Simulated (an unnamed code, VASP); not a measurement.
# Cross-check of SnS2 (Berndtite-2T) between VASP and the unnamed code

One calculation is typed for both programs; each brings its own data sets. How far apart do they land? The cell is taken from a series of runs on this material, whose earlier steps may have relaxed, scaled, displaced or heated it; both programs get it as it stands.

Calculated with the unnamed code; plane waves, with VASP 6.6.1 beside it; PBEsol with D3(BJ).

In doubt: the program warns that the response may not be converged on this k-mesh, which bears on the force constants and all frequencies.

### Step 1. The structure

The structure is trigonal, space group P-3m1 (No. 164). Conventional cell: a = 3.617 Å, b = 3.617 Å, c = 5.490 Å, α = 90.00°, β = 90.00°, γ = 120.00°. S has 3 Sn at 2.56 Å nearest. Nearest to Sn lie 6 S at 2.56 Å. Farther neighbours and most contacts between anions are not listed.

### Step 2. The unnamed code: zone-centre phonons, PBEsol with D3(BJ)

The unnamed code runs on its PAW soft_1 files.

Second derivatives magnify differences that forces hide, and they need a tight electronic threshold.

input.yaml reads:

```yaml
crystal:
  lattice:
    - [3.6166892532, 0.0, 0.0]
    - [-1.8083446266, 3.1321447709, 0.0]
    - [0.0, 0.0, 5.4903848981]
  atoms:
    - { symbol: S, position: [0.3333333333, 0.6666666667, 0.268345556] }
    - { symbol: S, position: [0.6666666667, 0.3333333333, 0.731654444] }
    - { symbol: Sn, position: [0.0, 0.0, 0.0] }
kpoints:
  mp_grid: { grid: [12, 12, 8] }
hamiltonian:
  xc: pbesol
  dispersion: d3bj
  pseudopotentials: { kind: paw, paw: { folder: soft_1 }, xc_functional: pbe }
scf:
  occupations: { method: fixed }
output:
  eigenvalues: true
phonons:
  method: dfpt
  dielectric: true
  rigid_motions: translations
```

Launch:

```console
$ dft run input.yaml --threads 4 --pin off --max-ram 10240MiB --backend cpu --events-out ev --progress --plain --runs-dir out
```

Numbers of over 12 decimals in the logs are rounded to 6 here.

The program printed:

```text
Engine: dft, x86_64-unknown-linux-gnu
Pseudopotentials: kind: paw
Pseudopotential: S, paw, valence charge 6, recommended cutoff 420 eV (normal), soft_1/S.paw
Pseudopotential: Sn, paw, valence charge 14, recommended cutoff 420 eV (normal), soft_1/Sn.paw
Functional definition: PBEsol
  exchange = pbesol_x
  correlation = pbesol_c
Crystal: 3 atoms, lattice volume = 62.195 Å³
Basis set: ecut = 420 eV, 1195 PW (Γ), exchange–correlation on 50×50×80 points (8 copies of the dense FFT grid, shifted against one another)
Bands: 17, of which v1, the nominal top of the filled ones, is band 13 counted from 1 (12 counted from 0)
Symmetry: 12 space group operations
k-points: 320 of 1152 (irreducible under 2 space group operations, time reversal used)
Non-local potential: S, projectors of the file, l = 0: 2, l = 1: 2, l = 2: 1
Non-local potential: Sn, projectors of the file, l = 0: 2, l = 1: 2, l = 2: 2, l = 3: 1
PAW form: soft (Blöchl's): semilocal exchange-correlation on the pseudo side does not see the compensation charge
PAW frozen core: S, regenerated for the run's functional, and the local potential with it (the file was generated under x = pbe(κ = 0.804, μ = 0.219515), c = pbe(β = 0.066725))
PAW frozen core: Sn, regenerated for the run's functional, and the local potential with it (the file was generated under x = pbe(κ = 0.804, μ = 0.219515), c = pbe(β = 0.066725))
PAW one-centre angular grid: S, 110 points (default); XC on 64 Gauss nodes
PAW one-centre angular grid: Sn, 590 points (default); XC on 64 Gauss nodes
Initial density: superposition of atomic densities (chi_scale 0.1, normalization cell, long waves kept (reshape's long-wave potential 0.06 eV rms))
Initial wavefunctions: pseudopotential atomic-orbital guess
Functional: x = pbesol(κ = 0.804, μ = 0.123457), c = pbesol(β = 0.046)
SCF iter   1: F=—  HF=-7722.004369 eV  |F-HF|=—  |Δ(HF+E_count)|=         —  Δρ=3.23e-2  dr2=8.08e-1  ethr=3.10e-3  ⟨swp⟩=5.0  Hψ=26774  notcnv=0  defer=605
preconditioner: auto → Resta (q_TF=auto, 2.359 Å⁻¹)  ε∞=3.2  [insulator: Δε(μ)=0.998 eV  Ē_g=16.253 eV  n_scr=22 (ndim 8)  ℏωp=24.0 eV  f_vac=0.000  ε∞_Penn≈3.2]
SCF iter   2: F=—  HF=-7721.810866 eV  |F-HF|=—  |Δ(HF+E_count)|=   1.94e-1  Δρ=1.67e-2  dr2=1.67e-1  ethr=3.10e-3  ⟨swp⟩=2.0  Hψ=8560  notcnv=0  defer=612
SCF iter   3: F=—  HF=-7721.778197 eV  |F-HF|=—  |Δ(HF+E_count)|=   3.27e-2  Δρ=3.37e-3  dr2=4.78e-3  ethr=6.41e-4  ⟨swp⟩=2.0  Hψ=7722  notcnv=0  defer=629
SCF iter   4: F=—  HF=-7721.778996 eV  |F-HF|=—  |Δ(HF+E_count)|=   7.98e-4  Δρ=8.55e-4  dr2=6.32e-4  ethr=1.84e-5  ⟨swp⟩=2.0  Hψ=10261  notcnv=0  defer=635
SCF iter   5: F=—  HF=-7721.778863 eV  |F-HF|=—  |Δ(HF+E_count)|=   1.32e-4  Δρ=2.62e-4  dr2=7.02e-5  ethr=2.43e-6  ⟨swp⟩=2.0  Hψ=10247  notcnv=0  defer=633
SCF iter   6: F=—  HF=-7721.778901 eV  |F-HF|=—  |Δ(HF+E_count)|=   3.75e-5  Δρ=1.63e-4  dr2=3.59e-5  ethr=2.70e-7  ⟨swp⟩=2.9  Hψ=11060  notcnv=0  defer=629
SCF iter   7: F=—  HF=-7721.778891 eV  |F-HF|=—  |Δ(HF+E_count)|=   9.42e-6  Δρ=5.44e-5  dr2=3.46e-6  ethr=1.38e-7  ⟨swp⟩=2.1  Hψ=6799  notcnv=0  defer=395
SCF iter   8: F=—  HF=-7721.778891 eV  |F-HF|=—  |Δ(HF+E_count)|=   2.46e-8  Δρ=5.20e-6  dr2=2.00e-8  ethr=1.33e-8  ⟨swp⟩=2.0  Hψ=7325  notcnv=0  defer=32
SCF iter   9: F=—  HF=-7721.778892 eV  |F-HF|=—  |Δ(HF+E_count)|=   1.18e-7  Δρ=1.26e-6  dr2=1.88e-9  ethr=7.68e-11  ⟨swp⟩=2.9  Hψ=10897  notcnv=0  defer=10
SCF iter  10: F=-7721.778892 eV  HF=-7721.778892 eV  |F-HF|=1.27e-11  |Δ(HF+E_count)|=   1.47e-9  Δρ=2.45e-7  dr2=3.95e-11  ethr=1.00e-12  ⟨swp⟩=9.0  Hψ=41452  notcnv=0
SCF 1 converged in 10 iterations: F = -7721.778892 eV  dr2 = 3.95e-11
  greatest PAW one-centre occupation: 0.994 electrons in one spin orbital (limit 2), on the Sn atom at site 2 (counted from 0), in its partial waves of l = 2
DFPT response loops at Γ: preconditioner auto → Resta (q_TF=auto, 2.359 Å⁻¹)  ε∞=8.1 (no band partly filled); β = 1.00, the filter's whole step (`scf.mixing.beta` (0.50) is not read by the response loops at its default; to damp them type it under 1.00, their step now; it binds the ground state too); Broyden in place of MSR1
── the response to a field inside a basis, on 12×12×8 k-points: an SCF that follows is theirs, and a resumed run solves both again ──
Bands: 14, of which v1, the nominal top of the filled ones, is band 13 counted from 1 (12 counted from 0)
k-points: 312 of 1152 (irreducible under 4 space group operations)
Initial density: handed on by an earlier stage of this run
Initial wavefunctions: pseudopotential atomic-orbital guess (no wavefunctions were taken with the density)
Eigensolver: Dense (312 Hₖ)
SCF iter   1: F=—  HF=-7721.770394 eV  |F-HF|=—  |Δ(HF+E_count)|=         —  Δρ=1.18e-4  dr2=1.35e-6  ethr=1.00e-1
preconditioner: auto → Resta (q_TF=auto, 2.359 Å⁻¹)  ε∞=4.1  [insulator: Δε(μ)=0.925 eV  Ē_g=13.541 eV  n_scr=22 (ndim 8)  ℏωp=24.0 eV  f_vac=0.006  ε∞_Penn≈4.1]
SCF iter   2: F=—  HF=-7721.770397 eV  |F-HF|=—  |Δ(HF+E_count)|=   2.23e-6  Δρ=6.27e-5  dr2=4.22e-7  ethr=5.19e-9
SCF iter   3: F=-7721.770398 eV  HF=-7721.770398 eV  |F-HF|=1.74e-9  |Δ(HF+E_count)|=   9.16e-7  Δρ=4.95e-6  dr2=1.25e-8  ethr=1.62e-9
SCF 1 converged in 3 iterations: F = -7721.770398 eV  dr2 = 1.25e-8
DFPT response loops at Γ: mixed as the last ones told, above
WARN: field response: ε∞ stands inside a basis, on 12×12×8 points; the force constants stand on the 12×12×8 k-mesh, whose period is 12.73 times the interband length at k = (0.0000, 0.0000, 0.0000), direct gap 1.529 eV, under 14: take them and everything formed from them as unconverged, and compare with a denser kpoints.mp_grid
SCF converged after 10 iterations
Free energy (F): -7721.778892 eV
Harris-Foulkes:  -7721.778892 eV  (|F-HF|=1.27e-11)
Internal energy: -7721.778892 eV  (E = F + TS)
E sigma→0 (E₀):  -7721.778892 eV
Fermi energy:    8.124047 eV
--- Per-component energies (eV) ---
  E_band       = -89.583375
  E_kinetic    = 381.053224
  E_local      = -1546.873316  (includes V_loc(G=0)·N_el)
  E_nonlocal   = 217.131770
  E_hartree    = 725.613913
  E_xc         = -300.644890
  E_vxc        = -245.691666  (∫ρ·V_xc dr)
  E_paw        = -5483.006127  (= ΣΔE_a)
  E_vpaw       = -346.431367  (= ΣTr[D̂ρ^β])
  E_aug_tail   = 0.000295  (compensation charges beyond the density's cutoff)
  E_ewald      = -1714.524138
  E_disp       = -0.938361  (pairwise vdW)
  E_core_change = 0.408738  (= ΣΔE_core)
  E_smearing   = -0.000000  (= −TS)
  E_closure    = 0.000000  (closes the sum)
  Σ components = -7721.778892   (vs F -7721.778892, Δ=0.00e0)
--- Band table (eV; the first three rows and the last of 320) ---
  k-point 0: bands = [... 9 lower, 7.0817, 7.2245, 7.2245, 8.1094, 9.6381, 11.2124, 13.2075, 13.2075]
  k-point 1: bands = [... 9 lower, 7.0216, 7.3011, 7.3011, 7.6282, 10.0008, 11.2425, 13.1241, 13.1241]
  k-point 2: bands = [... 9 lower, 6.9460, 6.9460, 7.4174, 7.4174, 10.5577, 11.3134, 12.9355, 12.9355]
  k-point 319: bands = [... 9 lower, 3.8337, 4.6086, 7.3592, 7.3875, 10.6773, 12.8970, 13.4257, 14.3642]
--- Phonons (Γ-DFPT): 4 representative perturbations + reference, on 320 of 1152 k-points (Σ response iterations 12) ---
  k mesh reduced under 2 symmetry operations, with k and −k counted as one. Each operation leaves every solved perturbation unchanged. A smaller set is not considered because the run solves the response to a homogeneous field
  ASR residual: 1.183e-4 → 0.000e0 eV/Å²; symmetrization residual: 4.132e-6 eV/Å²
  pairwise dispersion correction: d3bj (s6 = 1.0, s8 = 2.9491, a1 = 0.4466, a2_bohr = 6.1742), with the weights of each atom's references fixed at the reference crystal's, and the forces and stress that the weights' published response gives there kept as a pressure on the atom's counted neighbours (hamiltonian.dispersion)
  ASR residual per site (eV/Å²): 8.45e-5 8.45e-5 1.18e-4
  Γ frequencies (cm⁻¹): 0.00 0.00 0.00 212.59 212.59 226.30 226.30 316.64 339.40
  ε∞ (high-frequency dielectric tensor):
        9.907471     0.000000     0.000000
        0.000000     9.907471    -0.000000
        0.000000    -0.000000     9.416711
  ε⁰ (static dielectric tensor: ions relaxed, cell fixed):
       20.280847    -0.000000     0.000000
       -0.000000    20.280847     0.000000
        0.000000     0.000000    10.397992
  ε⁰ − ε∞ (ionic part):
       10.373376    -0.000000     0.000000
       -0.000000    10.373376     0.000000
        0.000000     0.000000     0.981281
  softest optical mode at Γ: 212.59 cm⁻¹; the repairs (sum rule, projections) moved no ω² at Γ by more than (1.02 cm⁻¹)²
  Born effective charges Z* (e; rows j = field, columns β = displacement):
    site 0:
        -2.48349    0.00000   -0.00000
        -0.00000   -2.48349    0.00000
        -0.00000   -0.00000   -1.21944
    site 1:
        -2.48349   -0.00000   -0.00000
        -0.00000   -2.48349    0.00000
        -0.00000   -0.00000   -1.21944
    site 2:
         4.96698    0.00000    0.00000
         0.00000    4.96698   -0.00000
         0.00000    0.00000    2.43888
  Z* charge neutrality: 9.358e-4 e pre-enforcement
  solved inside a basis spanned on kpoints, on 12×12×8 k-points, its susceptibility summed on 20×20×12: ε∞ is read to err by 3.5e-2, Z* by 2.2e-2 e (field_mesh: kpoints solves on kpoints); Z* is corrected for what the basis lacks
  optical modes at Γ without the LO–TO term, one row a degenerate level:
      ω (cm⁻¹)  modes    IR ((D/Å)²/amu)
        212.59      2            27.3429
        226.30      2             0.0000
        316.64      1             0.0000
        339.40      1             3.2962
  optical modes at Γ + LO–TO along q̂ = [1.0000, 0.0000, 0.0000]:
      ω (cm⁻¹)  modes    IR ((D/Å)²/amu)
        212.59      1            13.6714
        226.30      2             0.0000
[...]
optical modes at Γ + LO–TO along q̂ = [0.0000, 1.0000, 0.0000]:
      ω (cm⁻¹)  modes    IR ((D/Å)²/amu)
[...]
226.30      2             0.0000
        304.17      1            13.6714
        316.64      1             0.0000
        339.40      1             3.2962
  optical modes at Γ + LO–TO along q̂ = [0.0000, 0.0000, 1.0000]:
      ω (cm⁻¹)  modes    IR ((D/Å)²/amu)
        212.59      2            27.3429
        226.30      2             0.0000
        316.64      1             0.0000
        356.64      1             3.2962
```

Elapsed: 3.6 min, on 4 threads of AMD EPYC (Zen 3), shared host; peak memory 1.9 GiB.

The column dr2 measures how far the density is from self-consistency, as an energy; F and HF (Harris–Foulkes) agree once it is small.

(Continued in part 2 of 2.)

[Lines on the potential files, build, host, timing and source positions are cut from VASP's logs without a mark.]

[Logs are printed without paths, hosts, clocks, repeated set-up lines and the standing remarks that a program may print on its own settings, such as how far it seeks lower states.]

[Hosts, paths, dates, database ids (printed as entryN), source tags and the programs' standing remarks are cut or masked in the printed files.]

[VASP runs that did not converge can be left out without a line of their own.]
